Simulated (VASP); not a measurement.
## TaTiCN under changes of volume

One of the cells (10.744 Å³/atom); the others are scaled copies at fixed shape and fractional positions:

```
CELL_PARAMETERS angstrom
1.55683 0.89883 5.11844
-1.55683 0.89883 5.11844
0.00000 -1.79767 5.11844
ATOMIC_POSITIONS crystal
Ta 0.74694 0.74694 0.74694
Ti 0.25439 0.25439 0.25439
N 0.50071 0.50071 0.50071
C 0.99796 0.99796 0.99796
```

The cell comes from a database or a generator and needn't be the stable form of this composition.

| Item | Value |
| --- | --- |
| Program | VASP 6.6.1 |
| Functional | PBEsol |
| Potentials or basis | VASP PAW PBE potentials, release 64 (Ta_pv, Ti_sv, N, C) |
| Cutoff | 520 eV |
| k mesh | 10 × 10 × 10 |
| Occupations | fermi-dirac, width 0.05 eV |
| Spin | no spin polarisation |

```tsv
volume (Å³/atom)	energy over the lowest point (meV/atom)	pressure (GPa)	largest force (eV/Å)
9.901	11.83	11.6	0.384
10.112	?	?	?
10.322	0.00	-2.3	0.200
10.744	21.24	-13.6	0.122
10.954	42.22	-18.4	0.203
11.165	69.16	-22.7	0.278
```

**Question.** What does the run at 10.112 Å³/atom give?

**Answer.** Energy over the lowest point 1.33 meV/atom; pressure 4.3 GPa; largest force 0.289 eV/Å.

Worked out: A Birch-Murnaghan fit of order 3 (a polynomial in V^(-2/3)) to the other rows has its minimum at 10.25 Å³/atom with B0 = V·E''(V) = 317 GPa and B' = 4.3 at fixed shape and positions, which overstates the stiffness. It gives 1.31 meV/atom at 10.112 Å³/atom, against the run's 1.33, and -dE/dV = 4.4 GPa, against 4.3.

Energies are extrapolated to zero smearing.

Caveats: the PAW data sets were made with another functional, which shifts forces and pressure a little.

Cost: 6 timed runs behind this (PBEsol equation of state; inputs of 4 atoms) needed 2.2 to 2.8 min of wall time each (median 2.3 min), on one MPI rank of Intel Xeon 6975P-C (Granite Rapids). Launch command: `mpirun -np 1 vasp_std > vasp.out`. The hosts were shared with other jobs, which can slow a run.
